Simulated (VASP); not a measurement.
Sc6F17 (a cell with a defect): single point with PBEsol

Crystal: Sc6F17 (a cell with a defect).

```
CELL_PARAMETERS angstrom
3.94827 6.83861 0.00000
-3.94827 6.83861 0.00000
0.00000 0.00000 8.10529
ATOMIC_POSITIONS crystal
F 0.13327 0.23459 0.00116
F 0.54536 0.21084 0.00116
F 0.75874 0.80174 0.00115
F 0.22206 0.56798 0.00116
F 0.44535 0.76243 0.00116
F 0.53806 0.47361 0.24950
F 0.46583 0.00988 0.24994
F 0.99814 0.52692 0.25143
F 0.20902 0.22819 0.50115
F 0.79821 0.43236 0.50116
F 0.57104 0.20810 0.50116
F 0.77578 0.79577 0.50116
F 0.23077 0.56742 0.50115
F 0.43696 0.77514 0.50116
F 0.53805 0.47361 0.75281
F 0.46583 0.00988 0.75237
F 0.99814 0.52692 0.75088
Sc 0.50920 0.48270 0.00116
Sc 0.46697 0.00464 0.00115
Sc 0.98987 0.52485 0.00116
Sc 0.51973 0.48654 0.50116
Sc 0.48771 0.00277 0.50116
Sc 0.00293 0.51567 0.50116
```

```yaml
Program: VASP 6.6.1
Task: single point
Functional: PBEsol
Potentials_or_basis: VASP PAW PBE potentials, release 64 (F, Sc_sv)
Cutoff: 520 eV
k_mesh: 2 × 2 × 2
Occupations: gaussian, width 0.1 eV
Spin: no spin polarisation
Dipole_correction: no
Further_INCAR_settings: LREAL = Auto; ALGO = Fast; EDIFF = 1e-06; NBANDS = 110
```

* Pressure: -1.8 GPa
* Largest force: 1.138 eV/Å
* Band gap on the k mesh: none (metal or under the smearing width)

Forces on the atoms (eV/Å):
```
F    0.956  0.617  0.000
F    0.034  0.049  0.000
F   -0.115 -0.120  0.000
F   -0.030 -0.113  0.000
F   -0.199 -0.081  0.000
F   -0.042 -0.019  0.026
F   -0.002  0.010  0.035
F   -0.034 -0.055 -0.006
F   -0.004 -0.020  0.000
F    0.012 -0.030  0.000
F    0.015  0.012  0.000
F    0.001  0.019  0.000
F   -0.031 -0.007  0.000
F   -0.025 -0.014  0.000
F   -0.042 -0.019 -0.026
F   -0.002  0.010 -0.035
F   -0.034 -0.055  0.006
Sc  -0.028  0.093  0.000
Sc  -0.314 -0.078  0.000
Sc  -0.089 -0.179  0.000
Sc  -0.023 -0.009  0.000
Sc   0.004  0.005  0.000
Sc  -0.007 -0.014  0.000
```

Stress tensor (GPa, compression positive):
```
-2.18 -0.30  0.00
-0.30 -1.27  0.00
 0.00  0.00 -2.00
```

Levels at points of the mesh, in eV from the Fermi level:
```tsv
k point	band 90	band 91	band 92	band 93	band 94	band 95
(0.00, 0.00, 0.00)	-6.24	-6.17	-6.00	-0.09	0.08	0.14
(0.50, 0.00, 0.00)	-6.31	-6.17	-6.10	0.09	0.10	0.33
(0.50, 0.50, 0.00)	-6.37	-6.33	-6.00	0.13	0.34	0.36
(0.00, 0.50, 0.00)	-6.34	-6.24	-6.09	-0.08	0.25	0.34
(0.00, 0.00, 0.50)	-6.35	-6.31	-6.12	-0.08	0.30	0.45
(0.50, 0.00, 0.50)	-6.34	-6.32	-6.13	0.09	0.45	0.49
(0.50, 0.50, 0.50)	-6.36	-6.32	-6.12	0.30	0.48	0.51
(0.00, 0.50, 0.50)	-6.36	-6.32	-6.13	-0.08	0.48	0.54
```

It took 30 min on 1 thread of Intel(R) Xeon(R) Platinum 8259CL CPU @ 2.50GHz (Skylake/Cascade Lake) (shared host), peak memory 0.62 GiB.

Caveat: the k mesh is coarse (spacing up to 0.46 Å⁻¹), so the values aren't converged; the PAW data sets were made with another functional, which shifts forces and pressure a little; an odd number of electrons without spin polarisation forces a metal; a magnetic or distorted state may lie lower.
